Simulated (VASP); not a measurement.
# CaNi2 (Fd-3m) in VASP: further runs

The runs below take CaNi2 through single point, with PBE.

Everything below comes from runs of VASP 6.6.1. Logs are shortened: lines on timing, memory, paths and dates and some standing lists are left out, and cuts for length are marked.

## (1) Starting point

The structure is cubic, space group Fd-3m (No. 227). Conventional cell: a = 6.980 Å, b = 6.980 Å, c = 6.980 Å, α = 90.00°, β = 90.00°, γ = 90.00°. Ni (site symmetry -3m) is surrounded by 6 Ni at 2.47 Å. Around Ca (site symmetry -43m) lie 12 Ni at 2.89 Å and 4 Ca at 3.02 Å.

The cell is a database's computed one.

## (2) Single point, PBE, collinear spin, typed start

Contents of INCAR:

```
PREC = Accurate
ENCUT = 520
EDIFF = 1E-7
ISMEAR = -1
SIGMA = 0.05
LREAL = False
LASPH = True
NELM = 150
ALGO = Normal
ISIF = 2
LWAVE = False
LCHARG = False
ISPIN = 2
MAGMOM = 1 1 1 1 0 0
LORBIT = 11
LMAXMIX = 4
GGA = PE
NBANDS = 43
```

Contents of KPOINTS:

```
regular mesh
0
Gamma
  7 7 7
```

Contents of POSCAR:

```
CaNi2
1.0
    0.0000000000      3.4899370337      3.4899370337
    3.4899370337      0.0000000000      3.4899370337
    3.4899370337      3.4899370337      0.0000000000
Ni Ca
4 2
Direct
    0.1250000000      0.1250000000      0.6250000000
    0.1250000000      0.6250000000      0.1250000000
    0.6250000000      0.1250000000      0.1250000000
    0.1250000000      0.1250000000      0.1250000000
    0.7500000000      0.7500000000      0.7500000000
    0.5000000000      0.5000000000      0.5000000000
```

Potentials or basis: VASP PAW PBE potentials, release 64 (Ni, Ca_sv).

Run with:

```
cat potpaw_PBE.64/Ni/POTCAR potpaw_PBE.64/Ca_sv/POTCAR > POTCAR
mpirun -np 1 vasp_std > vasp.out
```

OUTCAR:

```text
PREC = Accurate
   ENCUT = 520
   EDIFF = 1E-7
   ISMEAR = -1
   LREAL = False
   LASPH = True
   NELM = 150
   ISIF = 2
   ISPIN = 2
   LORBIT = 11
   GGA = PE

 ion  position               nearest neighbor table
   1  0.125  0.125  0.625-   4 2.47   2 2.47   3 2.47   4 2.47   2 2.47   3 2.47   5 2.89   5 2.89
                             6 2.89   6 2.89   5 2.89   6 2.89
   2  0.125  0.625  0.125-   4 2.47   1 2.47   1 2.47   3 2.47   4 2.47   3 2.47   6 2.89   5 2.89
                             5 2.89   6 2.89   5 2.89   6 2.89
   3  0.625  0.125  0.125-   4 2.47   1 2.47   2 2.47   1 2.47   2 2.47   4 2.47   6 2.89   5 2.89
                             6 2.89   5 2.89   6 2.89   5 2.89
   4  0.125  0.125  0.125-   1 2.47   2 2.47   3 2.47   1 2.47   2 2.47   3 2.47   5 2.89   6 2.89
                             5 2.89   6 2.89   5 2.89   6 2.89
   5  0.750  0.750  0.750-   1 2.89   2 2.89   3 2.89   1 2.89   1 2.89   4 2.89   2 2.89   3 2.89
                             4 2.89   3 2.89   2 2.89   4 2.89   6 3.02   6 3.02   6 3.02   6 3.02
   6  0.500  0.500  0.500-   1 2.89   1 2.89   1 2.89   2 2.89   3 2.89   4 2.89   2 2.89   3 2.89
                             4 2.89   4 2.89   2 2.89   3 2.89   5 3.02   5 3.02   5 3.02   5 3.02

  LATTYP: Found a face centered cubic cell.
 ALAT       =     6.9798740674

  Lattice vectors:

 A1 = (   0.0000000000,   3.4899370337,   3.4899370337)
 A2 = (   3.4899370337,   0.0000000000,   3.4899370337)
 A3 = (   3.4899370337,   3.4899370337,   0.0000000000)

Analysis of symmetry for initial positions (statically):
=====================================================================
 Subroutine PRICEL returns:
 Original cell was already a primitive cell.

 Routine SETGRP: Setting up the symmetry group for a
 face centered cubic supercell.

 Subroutine GETGRP returns: Found 48 space group operations
 (whereof 24 operations were pure point group operations)
 out of a pool of 48 trial point group operations.

The static configuration has the point symmetry T_d .
 The point group associated with its full space group is O_h .

Analysis of symmetry for dynamics (positions and initial velocities):
=====================================================================
 Subroutine PRICEL returns:
 Original cell was already a primitive cell.

 Routine SETGRP: Setting up the symmetry group for a
 face centered cubic supercell.

 Subroutine GETGRP returns: Found 48 space group operations
 (whereof 24 operations were pure point group operations)
 out of a pool of 48 trial point group operations.

The dynamic configuration has the point symmetry T_d .
 The point group associated with its full space group is O_h .

Analysis of structural, dynamic, and magnetic symmetry:
=====================================================================
 Subroutine PRICEL returns:
 Original cell was already a primitive cell.

[... 156 lines left out ...]
  free energy    TOTEN  =       -26.64913160 eV

  energy without entropy =      -26.60230159  energy(sigma->0) =      -26.62571659

 E-fermi :   7.2360     XC(G=0): -11.8125

 val. band max:        7.2335537504   @ k =  -0.4286   0.2857   0.0000
 cond. band min:       7.2672349001   @ k =   0.4286   0.2857   0.1429
 fundamental gap:      0.0336811497
 Fermi energy:         7.2359952020

 spin component 1

 k-point     1 :       0.0000    0.0000    0.0000
  band No.  band energies     occupation
      1     -32.9470      1.00000
      2     -32.7299      1.00000
      3     -14.1984      1.00000
      4     -14.1984      1.00000
      5     -14.1984      1.00000
      6     -13.7897      1.00000
[... 889 lines left out ...]
     41      12.9075      0.00000
     42      13.0458      0.00000
 Fermi energy:         7.2359952020

 spin component 2

 k-point     1 :       0.0000    0.0000    0.0000
  band No.  band energies     occupation
      1     -32.9470      1.00000
      2     -32.7299      1.00000
      3     -14.1984      1.00000
      4     -14.1984      1.00000
      5     -14.1984      1.00000
      6     -13.7898      1.00000
[... 889 lines left out ...]
     41      12.9075      0.00000
     42      13.0458      0.00000
 [bands above 42 left out]

------------------------ aborting loop because EDIFF is reached ----------------------------------------

  FORCE on cell =-STRESS in cart. coord.  units (eV):
  Direction    XX          YY          ZZ          XY          YZ          ZX
  --------------------------------------------------------------------------------------
  -------------------------------------------------------------------------------------
  Total        5.5938632      5.5938632      5.5938632      0.0000000      0.0000000     -0.0000000
  in kB      105.4240402    105.4240402    105.4240402      0.0000000      0.0000000     -0.0000000
  external PRESSURE =     105.4240402 kB  Pullay stress =       0.0000000 kB

 VOLUME and BASIS-vectors are now :
 -----------------------------------------------------------------------------
  energy-cutoff  :      520.00
  volume of cell :       85.01
      direct lattice vectors                 reciprocal lattice vectors
     0.000000000  3.489937034  3.489937034    -0.143269060  0.143269060  0.143269060
     3.489937034  0.000000000  3.489937034     0.143269060 -0.143269060  0.143269060
     3.489937034  3.489937034  0.000000000     0.143269060  0.143269060 -0.143269060

 POSITION                                       TOTAL-FORCE (eV/Angst)
 -----------------------------------------------------------------------------------
      2.61745      2.61745      0.87248        -0.000000      0.000000      0.000000
      2.61745      0.87248      2.61745        -0.000000     -0.000000      0.000000
      0.87248      2.61745      2.61745        -0.000000      0.000000     -0.000000
      0.87248      0.87248      0.87248        -0.000000     -0.000000     -0.000000
      5.23491      5.23491      5.23491         0.000000     -0.000000      0.000000
      3.48994      3.48994      3.48994        -0.000000     -0.000000      0.000000
 -----------------------------------------------------------------------------------
    total drift:                                0.000000     -0.000000      0.000000

  FREE ENERGIE OF THE ION-ELECTRON SYSTEM (eV)
  ---------------------------------------------------
  free  energy   TOTEN  =       -26.6491315984 eV

  energy  without entropy=      -26.6023015868  energy(sigma->0) =      -26.62571659

 total charge

# of ion       s       p       d       tot
------------------------------------------
    1        0.553   0.410   8.377   9.341
    2        0.553   0.410   8.377   9.341
    3        0.553   0.410   8.377   9.341
    4        0.553   0.410   8.377   9.341
    5        2.083   5.863   0.389   8.335
    6        2.083   5.863   0.389   8.335
--------------------------------------------------
tot          6.379  13.367  34.287  54.034

 magnetization (x)

# of ion       s       p       d       tot
------------------------------------------
    1        0.000   0.000   0.000   0.000
    2        0.000   0.000   0.000   0.000
    3        0.000   0.000   0.000   0.000
    4        0.000   0.000   0.000   0.000
    5       -0.000   0.000  -0.000  -0.000
    6       -0.000   0.000  -0.000  -0.000
--------------------------------------------------
tot         -0.000   0.000   0.000   0.000
```

Wall time 4.7 min (1 thread of Intel Xeon Platinum 8259CL at 2.50GHz (Skylake/Cascade Lake), shared host); peak memory 0.33 GiB.

What came out:

| Item | Value |
| --- | --- |
| Free energy | -26.6491 eV |
| Pressure | 10.5 GPa |
| Band gap on the k mesh | none (metal or under the smearing width) |
| Net moment | 0.00 μB per cell |
| Valence electrons inside the program's atomic spheres | Ni 9.34; Ca 8.34 |

## (3) Single point, PBE, collinear spin, typed start

This run uses another cell than the first one, of 15.68 Å³/atom, 1.106 times its volume.

Contents of INCAR:

```
SYSTEM = CaNi2
PREC = Accurate ; ENCUT = 520
EDIFF = 1E-6 ; ISMEAR = -1
SIGMA = 0.05 ; LREAL = .False.
LASPH = .True. ; NELM = 150
ALGO = Normal ; ISIF = 2
LWAVE = .False. ; LCHARG = .False.
ISPIN = 2 ; MAGMOM = 1 1 1 1 0 0
LORBIT = 11 ; LMAXMIX = 4
GGA = PE ; NBANDS = 43
```

Contents of KPOINTS:

```
Automatic mesh
0
Gamma
  7 7 7
  0 0 0
```

Edit POSCAR of step 2 so:

```diff
@@ -2,5 +2,5 @@
 1.0
-    0.0000000000      3.4899370337      3.4899370337
-    3.4899370337      0.0000000000      3.4899370337
-    3.4899370337      3.4899370337      0.0000000000
+    0.0000000000      3.6095474333      3.6095474333
+    3.6095474333      0.0000000000      3.6095474333
+    3.6095474333      3.6095474333      0.0000000000
 Ni Ca
```

Potentials or basis: VASP PAW PBE potentials, release 64 (Ni, Ca_sv).

Run with:

```
cat potpaw_PBE.64/Ni/POTCAR potpaw_PBE.64/Ca_sv/POTCAR > POTCAR
mpirun -np 1 vasp_std > vasp.out
```

It took 5 min on 1 thread of Intel Xeon Platinum 8259CL at 2.50GHz (Skylake/Cascade Lake), shared host; peak memory 0.36 GiB.

Results (log left out):

```yaml
Free_energy: -26.9069 eV
Pressure: -0.6 GPa
Band_gap_on_the_k_mesh: none (metal or under the smearing width)
Net_moment: 0.00 μB per cell
Valence_electrons_inside_the_program's_atomic_spheres: Ni 9.21; Ca 8.26
```

Levels at points of the mesh, in eV from the Fermi level:
Spin up:
| k point | band 26 | band 27 | band 28 | band 29 | band 30 | band 31 | band 32 | band 33 | band 34 | band 35 |
| --- | --- | --- | --- | --- | --- | --- | --- | --- | --- | --- |
| (0.00, 0.00, 0.00) | -0.67 | 0.13 | 0.13 | 0.13 | 0.56 | 0.56 | 0.63 | 0.63 | 0.63 | 0.92 |
Spin down:
```csv
k point,band 27,band 28,band 29,band 30,band 31,band 32,band 33,band 34
"(0.00, 0.00, 0.00)",0.13,0.13,0.13,0.56,0.56,0.63,0.63,0.63
```

## (4) Single point, PBE, collinear spin, typed start

This run uses another cell than the first one, of 15.98 Å³/atom, 1.128 times its volume.

Contents of INCAR:

```
SYSTEM = CaNi2
PREC = Accurate
ENCUT = 520
EDIFF = 1E-7
ISMEAR = -1
SIGMA = 0.05
LREAL = .FALSE.
LASPH = .TRUE.
NELM = 150
ALGO = Normal
ISIF = 2
LWAVE = .FALSE.
LCHARG = .FALSE.
ISPIN = 2
MAGMOM = 1 1 1 1 0 0
LORBIT = 11
LMAXMIX = 4
GGA = PE
NBANDS = 43
```

Contents of KPOINTS:

```
regular mesh
0
G
  7 7 7
  0 0 0
```

Edit POSCAR of step 3 so:

```diff
@@ -2,5 +2,5 @@
 1.0
-    0.0000000000      3.6095474333      3.6095474333
-    3.6095474333      0.0000000000      3.6095474333
-    3.6095474333      3.6095474333      0.0000000000
+    0.0000000000      3.6325388012      3.6325388012
+    3.6325388012      0.0000000000      3.6325388012
+    3.6325388012      3.6325388012      0.0000000000
 Ni Ca
```

Run with:

```
cat potpaw_PBE.64/Ni/POTCAR potpaw_PBE.64/Ca_sv/POTCAR > POTCAR
mpirun -np 1 vasp_std > vasp.out
```

Wall time 5.9 min (1 thread of Intel Xeon Platinum 8259CL at 2.50GHz (Skylake/Cascade Lake), shared host); peak memory 0.35 GiB.

Results (log left out):

* Free energy: -26.8920 eV
* Pressure: -2.1 GPa
* Band gap on the k mesh: none (metal or under the smearing width)
* Net moment: 0.00 μB per cell
* Valence electrons inside the program's atomic spheres: Ni 9.18; Ca 8.25

Levels at points of the mesh, in eV from the Fermi level:
Spin up:
```tsv
k point	band 28	band 29	band 30	band 31	band 32	band 33
(0.00, 0.00, 0.00)	0.12	0.12	0.59	0.59	0.64	0.64
```
Spin down:
```tsv
k point	band 28	band 29	band 30	band 31	band 32	band 33
(0.00, 0.00, 0.00)	0.12	0.12	0.59	0.59	0.64	0.64
```

## (5) The runs side by side

```tsv
cell	gap on the mesh (eV)	pressure (GPa)	moment (μB)
Fd-3m, 14.17 Å³/atom	none	10.5	0.00
Fd-3m, 15.68 Å³/atom	none	-0.6	0.00
Fd-3m, 15.98 Å³/atom	none	-2.1	0.00
```

Alike in all rows: task single point; level PBE; potentials or basis VASP PAW PBE potentials, release 64 (Ni, Ca_sv); spin collinear, typed start; k mesh 7 × 7 × 7; cutoff (eV) 520; smearing fermi-dirac 0.05 eV.

Every run on the cell as given and a fine mesh finds a metal.

Absolute energies hang on the potentials; compare differences alone.
